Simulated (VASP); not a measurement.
# TePd3 (Cmmm) in VASP: a series of runs

The runs below take TePd3 through single point, with PBEsol.

All numbers are computed with VASP 6.6.1; they aren't measurements. Logs are shortened: lines on timing, memory, paths and dates and some standing lists are left out, and cuts for length are marked.

## 1. The cell of the first run

It takes space group Cmmm (No. 65, orthorhombic). The conventional cell has a = 4.927 Å, b = 4.951 Å, c = 5.657 Å, α = 90.00°, β = 90.00°, γ = 90.00°. Within 3.7 Å of Te (site symmetry mmm) lie 10 Pd at 2.83 to 2.86 Å and 4 Te at 3.49 Å. Pd (site symmetry mm2) has 10 Pd at 2.81 to 3.49 Å and 4 Te at 2.85 to 2.86 Å within 3.7 Å. Within 3.7 Å of Pd (site symmetry mmm) lie 2 Te at 2.83 Å and 12 Pd at 2.84 to 3.49 Å.

## 2. Single point, PBEsol (17.25 Å³/atom)

The input, INCAR:

```
PREC = Accurate
ENCUT = 520
EDIFF = 1E-7
ISMEAR = -1
SIGMA = 0.05
LREAL = False
LASPH = True
NELM = 60
ALGO = Normal
ISIF = 2
LWAVE = False
LCHARG = False
GGA = PS
NBANDS = 26
```

The input, KPOINTS:

```
Automatic mesh
0
Gamma
  8 8 5
```

The input, POSCAR:

```
TePd3
1.0
    2.4636164380     -2.4756973465      0.0000000000
    2.4636164380      2.4756973465      0.0000000000
    0.0000000000      0.0000000000      5.6571087192
Te Pd
1 3
Direct
    0.0000000000      0.0000000000      0.0000000000
    0.5000000000      0.5000000000      0.2519100000
    0.0000000000      0.0000000000      0.5000000000
    0.5000000000      0.5000000000      0.7480900000
```

Potentials or basis: VASP PAW PBE potentials, release 64 (Te, Pd).

Command:

```
$ cat potpaw_PBE.64/Te/POTCAR potpaw_PBE.64/Pd/POTCAR > POTCAR
$ mpirun -np 1 vasp_std > vasp.out
```

OUTCAR:

```text
PREC = Accurate
   ENCUT = 520
   EDIFF = 1E-7
   ISMEAR = -1
   LREAL = False
   LASPH = True
   NELM = 60
   ISIF = 2
   GGA = PS

 ion  position               nearest neighbor table
   1  0.000  0.000  0.000-   3 2.83   3 2.83   4 2.85   2 2.85   2 2.85   4 2.85   2 2.86   4 2.86
                             2 2.86   4 2.86
   2  0.500  0.500  0.252-   4 2.81   3 2.84   3 2.84   3 2.85   3 2.85   1 2.85   1 2.85   4 2.85
                             1 2.86   1 2.86
   3  0.000  0.000  0.500-   1 2.83   1 2.83   4 2.84   2 2.84   2 2.84   4 2.84   2 2.85   4 2.85
                             2 2.85   4 2.85
   4  0.500  0.500  0.748-   2 2.81   3 2.84   3 2.84   3 2.85   3 2.85   1 2.85   1 2.85   2 2.85
                             1 2.86   1 2.86

  LATTYP: Found a base centered orthorhombic cell.
 ALAT       =     4.9272328760
 B/A-ratio  =     1.0049037295
 C/A-ratio  =     1.1481309817

  Lattice vectors:

 A1 = (   2.4636164380,  -2.4756973465,   0.0000000000)
 A2 = (   2.4636164380,   2.4756973465,   0.0000000000)
 A3 = (   0.0000000000,   0.0000000000,   5.6571087192)

Analysis of symmetry for initial positions (statically):
=====================================================================
 Subroutine PRICEL returns:
 Original cell was already a primitive cell.

 Routine SETGRP: Setting up the symmetry group for a
 base centered orthorhombic supercell.

 Subroutine GETGRP returns: Found  8 space group operations
 (whereof  8 operations were pure point group operations)
 out of a pool of  8 trial point group operations.

The static configuration has the point symmetry D_2h.

Analysis of symmetry for dynamics (positions and initial velocities):
=====================================================================
 Subroutine PRICEL returns:
 Original cell was already a primitive cell.

 Routine SETGRP: Setting up the symmetry group for a
 base centered orthorhombic supercell.

 Subroutine GETGRP returns: Found  8 space group operations
 (whereof  8 operations were pure point group operations)
 out of a pool of  8 trial point group operations.

The dynamic configuration has the point symmetry D_2h.

 Subroutine INISYM returns: Found  8 space group operations
 (whereof  8 operations are pure point group operations),
 and found     1 'primitive' translations

[... 88 lines left out ...]
 SYSTEM =  unknown system
   PREC   = accura    normal or accurate (medium, high low for compatibility)
   ISTART =      0    job   : 0-new  1-cont  2-samecut
   ICHARG =      2    charge: 1-file 2-atom 10-const
   ISPIN  =      1    spin polarized calculation?
   LNONCOLLINEAR =      F non collinear calculations
   LSORBIT =      F    spin-orbit coupling
   LASPH  =      T    aspherical Exc in radial PAW
   ENCUT  =  520.0 eV  38.22 Ry    6.18 a.u.   6.49  6.49 10.52*2*pi/ulx,y,z
   NELM   =     60;   NELMIN=  2; NELMDL= -5     # of ELM steps
   EDIFF  = 0.1E-06   stopping-criterion for ELM
   LREAL  =      F    real-space projection
   EDIFFG = 0.1E-05   stopping-criterion for IOM
   NSW    =      0    number of steps for IOM
   IBRION =     -1    ionic relax: 0-MD 1-quasi-New 2-CG
   NFREE  =      0    steps in history (QN), initial steepest desc. (CG)
   ISIF   =      2    stress and relaxation
   ISYM   =      2    0-nonsym 1-usesym 2-fastsym
   POTIM  = 0.5000    time-step for ionic-motion
   TEBEG  =    0.0;   TEEND  =   0.0 temperature during run
   PSTRESS=    0.0 pullay stress
   NELECT =      36.0000    total number of electrons
   NUPDOWN=      -1.0000    fix difference up-down
   EMIN   =  10.00;   EMAX   =-10.00  energy-range for DOS
   EFERMI =   0.00;   METHOD = LEGACY
   ISMEAR =    -1;   SIGMA  =   0.05  broadening in eV -4-tet -1-fermi 0-gaus
   EFERMI_NEDOS =   21; number of points for ismear=-14 and -15
   IALGO  =     38    algorithm
   IMIX   =      4    mixing-type and parameters
     AMIX     =   0.40;   BMIX     =  1.00
     AMIX_MAG =   1.60;   BMIX_MAG =  1.00
  volume/ion in A,a.u.               =      17.25       116.42
  Fermi-wavevector in a.u.,A,eV,Ry     =   1.317884  2.490440 23.630857  1.736819
  Thomas-Fermi vector in A             =   2.447894
   LORBIT       =      0    0 simple, 1 ext, 2 COOP (PROOUT), +10 PAW based schemes
   GGA     = PS    functional components
   LHFCALC =     F    Hartree Fock is set to
   AEXX    =    0.0000 exact exchange contribution
   IVDW    =     0    specifies the selected vdW correction
   LEPSILON=     F    determine dielectric tensor
   LRPA    =     F    only Hartree local field effects (RPA)
 non-spin polarized calculation
  energy-cutoff  :      520.00
  volume of cell :       69.01
 maximum number of plane-waves:      1885
 NGX is ok and might be reduce to    28
   NGX = 13   NGY = 13   NGZ = 21

 number of electron      35.9999996 magnetization

 Free energy of the ion-electron system (eV)
  ---------------------------------------------------
  ext. energy  EPLUGINS =         0.00000000
  ---------------------------------------------------
  free energy    TOTEN  =       -22.11497188 eV

  energy without entropy =      -22.09711199  energy(sigma->0) =      -22.10604194

 E-fermi :   9.8756     XC(G=0): -12.4502

 val. band max:        9.8390789892   @ k =   0.2500  -0.0000   0.0000
 cond. band min:       9.8935388244   @ k =  -0.3750   0.1250   0.0000
 fundamental gap:      0.0544598352
 Fermi energy:         9.8755547663

 k-point     1 :       0.0000    0.0000    0.0000
  band No.  band energies     occupation
      1      -3.8383      2.00000
      2       3.7101      2.00000
      3       5.1505      2.00000
      4       5.4656      2.00000
      5       5.9571      2.00000
      6       5.9620      2.00000
[... 685 lines left out ...]
     25      18.5473      0.00000
     26      19.3153      0.00000

 [... further k-points ...]
[... 5 lines left out ...]
  --------------------------------------------------------------------------------------
  -------------------------------------------------------------------------------------
  Total       -2.1593627     -2.3754145     -3.0646795      0.0000000      0.0000000      0.0000000
  in kB      -50.1350002    -55.1511808    -71.1541910      0.0000000      0.0000000      0.0000000
  external PRESSURE =     -58.8134573 kB  Pullay stress =       0.0000000 kB

 VOLUME and BASIS-vectors are now :
 -----------------------------------------------------------------------------
  energy-cutoff  :      520.00
  volume of cell :       69.01
      direct lattice vectors                 reciprocal lattice vectors
     2.463616438 -2.475697347  0.000000000     0.202953671 -0.201963298  0.000000000
     2.463616438  2.475697347  0.000000000     0.202953671  0.201963298  0.000000000
     0.000000000  0.000000000  5.657108719     0.000000000  0.000000000  0.176768743

 POSITION                                       TOTAL-FORCE (eV/Angst)
 -----------------------------------------------------------------------------------
      0.00000      0.00000      0.00000         0.000000      0.000000      0.000000
      2.46362      0.00000      1.42508        -0.000000      0.000000      0.070844
      0.00000      0.00000      2.82855         0.000000      0.000000      0.000000
      2.46362      0.00000      4.23203         0.000000      0.000000     -0.070844
 -----------------------------------------------------------------------------------
    total drift:                                0.000000      0.000000      0.000000

  FREE ENERGIE OF THE ION-ELECTRON SYSTEM (eV)
  ---------------------------------------------------
  free  energy   TOTEN  =       -22.1149718825 eV

  energy  without entropy=      -22.0971119922  energy(sigma->0) =      -22.10604194
```

It took 2.9 min on 1 thread of Intel Xeon 8259CL, shared host; peak memory 0.24 GiB.

What came out:

- Free energy: -22.1150 eV
- Pressure: -5.9 GPa
- Largest force: 0.071 eV/Å
- Band gap on the k mesh: zero (bands 18 and 19 overlap by 2.01 eV)

Forces in eV/Å, atoms in the order of the input:
```
Te   0.000  0.000  0.000
Pd   0.000  0.000  0.071
Pd   0.000  0.000  0.000
Pd   0.000  0.000 -0.071
```

Levels at points of the mesh, in eV from the Fermi level:
| k point | band 16 | band 17 | band 18 | band 19 | band 20 | band 21 |
| --- | --- | --- | --- | --- | --- | --- |
| (0.00, 0.00, 0.00) | -1.25 | -0.60 | 0.11 | 0.11 | 0.12 | 4.24 |
| (0.50, 0.00, 0.00) | -1.14 | -0.56 | -0.52 | 0.09 | 2.13 | 2.15 |
| (0.50, 0.50, 0.00) | -1.50 | -1.00 | -0.93 | 0.95 | 1.19 | 5.06 |

Caveat: the cell stands under tension; the PAW data sets were made with another functional, which shifts forces and pressure a little; spin-orbit coupling is left out, which moves the levels of the heavy elements.

## 3. Single point, PBEsol

This run uses another cell than the first one, of 17.60 Å³/atom.

The input, INCAR:

```
SYSTEM = TePd3
PREC = Accurate
ENCUT = 520
EDIFF = 1E-7
ISMEAR = -1
SIGMA = 0.05
LREAL = .False.
LASPH = .True.
NELM = 80
ALGO = Fast
ISIF = 2
LWAVE = .False.
LCHARG = .True.
GGA = PS
LELF = .True.
LVHAR = .True.
NBANDS = 26
```

The input, KPOINTS:

```
Automatic mesh
0
Gamma
  8 8 5
  0 0 0
```

The input, POSCAR:

```
TePd3
1.0
    2.4802630000     -2.4924255387      0.0000000000
    2.4802630000      2.4924255387      0.0000000000
    0.0000000000      0.0000000000      5.6953335863
Te Pd
1 3
Direct
    0.0000000000      0.0000000000      0.0000000000
    0.5000000000      0.5000000000      0.2519100000
    0.0000000000      0.0000000000      0.5000000000
    0.5000000000      0.5000000000      0.7480900000
```

Potentials or basis: VASP PAW PBE potentials, release 64 (Te, Pd).

Command:

```
$ cat potpaw_PBE.64/Te/POTCAR potpaw_PBE.64/Pd/POTCAR > POTCAR
$ mpirun -np 1 vasp_std > vasp.out
```

It took 2.9 min on 1 thread of Intel Xeon 8259CL, shared host; peak memory 0.25 GiB.

Results (log left out):

| Property | Result |
| --- | --- |
| Free energy | -22.0529 eV |
| Pressure | -8.3 GPa |
| Largest force | 0.058 eV/Å |
| Band gap on the k mesh | zero (bands 18 and 19 overlap by 1.93 eV) |

Forces in eV/Å, atoms in the order of the input:
```
Te   0.000  0.000  0.000
Pd   0.000  0.000  0.058
Pd   0.000  0.000  0.000
Pd   0.000  0.000 -0.058
```

Stress tensor (GPa, compression positive):
```
-7.41  0.00  0.00
 0.00 -7.84  0.00
 0.00  0.00 -9.73
```

Levels at points of the mesh, in eV from the Fermi level:
| k point | band 15 | band 16 | band 17 | band 18 | band 19 | band 20 | band 21 | band 22 |
| --- | --- | --- | --- | --- | --- | --- | --- | --- |
| (0.00, 0.00, 0.00) | -1.22 | -1.21 | -0.58 | 0.10 | 0.10 | 0.11 | 4.11 | 6.45 |
| (0.50, 0.00, 0.00) | -1.27 | -1.10 | -0.54 | -0.51 | 0.12 | 2.06 | 2.07 | 4.35 |
| (0.50, 0.50, 0.00) | -1.54 | -1.46 | -0.97 | -0.91 | 0.96 | 1.15 | 4.97 | 5.21 |

Caveat: the cell stands under tension; the PAW data sets were made with another functional, which shifts forces and pressure a little; spin-orbit coupling is left out, which moves the levels of the heavy elements.

## 4. Single point, PBEsol (17.96 Å³/atom)

This run uses another cell than the first one, of 17.96 Å³/atom.

The input, INCAR:

```
SYSTEM = TePd3
ALGO = Normal ; EDIFF = 1E-6
ENCUT = 520 ; GGA = PS
ISIF = 2 ; ISMEAR = -1
LASPH = .TRUE. ; LCHARG = .TRUE.
LELF = .TRUE. ; LREAL = .FALSE.
LVHAR = .TRUE. ; LWAVE = .FALSE.
NBANDS = 26 ; NELM = 100
PREC = Accurate ; SIGMA = 0.05
```

The input, KPOINTS:

```
k-points
0
G
  8 8 5
  0 0 0
```

The input, POSCAR:

```
TePd3
1.0
    2.4966890615     -2.5089321491      0.0000000000
    2.4966890615      2.5089321491      0.0000000000
    0.0000000000      0.0000000000      5.7330521265
Te Pd
1 3
Direct
    0.0000000000      0.0000000000      0.0000000000
    0.5000000000      0.5000000000      0.2519100000
    0.0000000000      0.0000000000      0.5000000000
    0.5000000000      0.5000000000      0.7480900000
```

Potentials or basis: VASP PAW PBE potentials, release 64 (Te, Pd).

Command:

```
$ cat potpaw_PBE.64/Te/POTCAR potpaw_PBE.64/Pd/POTCAR > POTCAR
$ mpirun -np 1 vasp_std > vasp.out
```

OUTCAR:

```text
SYSTEM = TePd3
   EDIFF = 1E-6
   ENCUT = 520
   GGA = PS
   ISIF = 2
   ISMEAR = -1
   LASPH = .TRUE.
   LREAL = .FALSE.
   NELM = 100
   PREC = Accurate

 ion  position               nearest neighbor table
   1  0.000  0.000  0.000-   3 2.87   3 2.87   4 2.88   2 2.88   2 2.88   4 2.88   2 2.89   4 2.89
                             2 2.89   4 2.89
   2  0.500  0.500  0.252-   4 2.84   3 2.87   3 2.87   3 2.88   3 2.88   1 2.88   1 2.88   4 2.89
                             1 2.89   1 2.89
   3  0.000  0.000  0.500-   1 2.87   1 2.87   4 2.87   2 2.87   2 2.87   4 2.87   2 2.88   4 2.88
[... 902 lines left out ...]
  --------------------------------------------------------------------------------------
  -------------------------------------------------------------------------------------
  Total       -4.2448927     -4.4138340     -5.3749232      0.0000000      0.0000000      0.0000000
  in kB      -94.6908545    -98.4594300   -119.8984553      0.0000000      0.0000000      0.0000000
  external PRESSURE =    -104.3495799 kB  Pullay stress =       0.0000000 kB

 VOLUME and BASIS-vectors are now :
 -----------------------------------------------------------------------------
  energy-cutoff  :      520.00
  volume of cell :       71.82
      direct lattice vectors                 reciprocal lattice vectors
     2.496689062 -2.508932149  0.000000000     0.200265226 -0.199287972  0.000000000
     2.496689062  2.508932149  0.000000000     0.200265226  0.199287972  0.000000000
     0.000000000  0.000000000  5.733052126     0.000000000  0.000000000  0.174427160

 POSITION                                       TOTAL-FORCE (eV/Angst)
 -----------------------------------------------------------------------------------
      0.00000      0.00000      0.00000        -0.000000      0.000000      0.000000
      2.49669      0.00000      1.44421         0.000000     -0.000000      0.045419
      0.00000      0.00000      2.86653        -0.000000     -0.000000      0.000000
      2.49669      0.00000      4.28884         0.000000     -0.000000     -0.045419
 -----------------------------------------------------------------------------------
    total drift:                                0.000000      0.000000      0.000000

  FREE ENERGIE OF THE ION-ELECTRON SYSTEM (eV)
  ---------------------------------------------------
  free  energy   TOTEN  =       -21.9708008959 eV

  energy  without entropy=      -21.9515837286  energy(sigma->0) =      -21.96119231
```

stdout:

```text
POSCAR found type information on POSCAR TePd
 POSCAR found :  2 types and       4 ions
 scaLAPACK will be used
 -----------------------------------------------------------------------------
|                                                                             |
|                                                                             |
|     You enforced a specific xc type in the INCAR file but a different       |
|     I HOPE YOU KNOW WHAT YOU ARE DOING!                                     |
|                                                                             |
 -----------------------------------------------------------------------------

 LDA part: xc-table for (Slater+PW92), standard interpolation
 POSCAR, INCAR and KPOINTS ok, starting setup
 FFT: planning ... GRIDC
 FFT: planning ... GRID_SOFT
 FFT: planning ... GRID
 WAVECAR not read
 entering main loop
```

Run time: 2.8 min. Hardware: 1 thread of Intel Xeon 8259CL, shared host; peak memory 0.25 GiB.

What came out:

```yaml
Free_energy: -21.9708 eV
Pressure: -10.4 GPa
Largest_force: 0.045 eV/Å
Band_gap_on_the_k_mesh: zero (bands 18 and 19 overlap by 1.85 eV)
```

Forces on the atoms (eV/Å):
```
Te   0.000  0.000  0.000
Pd   0.000  0.000  0.045
Pd   0.000  0.000  0.000
Pd   0.000  0.000 -0.045
```

Caveat: the cell stands under tension; the PAW data sets were made with another functional, which shifts forces and pressure a little; spin-orbit coupling is left out, which moves the levels of the heavy elements.

## 5. Overview

```csv
cell,gap on the mesh (eV),pressure (GPa),largest force (eV/Å)
"a = 3.493, b = 3.493, c = 5.657 Å, angles 90.0, 90.0, 90.3°, 4 atoms",none,-5.9,0.07
"a = 3.516, b = 3.516, c = 5.695 Å, angles 90.0, 90.0, 90.3°, 4 atoms",none,-8.3,0.06
"a = 3.540, b = 3.540, c = 5.733 Å, angles 90.0, 90.0, 90.3°, 4 atoms",none,-10.4,0.05
```

Alike in all rows: task single point; level PBEsol; potentials or basis VASP PAW PBE potentials, release 64 (Te, Pd); no spin polarisation; k mesh 8 × 8 × 5; cutoff (eV) 520; smearing fermi-dirac 0.05 eV.

Caveats: the cell stands under tension; the PAW data sets were made with another functional, which shifts forces and pressure a little; spin-orbit coupling is left out, which moves the levels of the heavy elements.

Total energies depend on the potentials used, so only differences within one code and one set of settings carry meaning.

The gap in the log of VASP goes by the Fermi energy; the results here count the filled bands.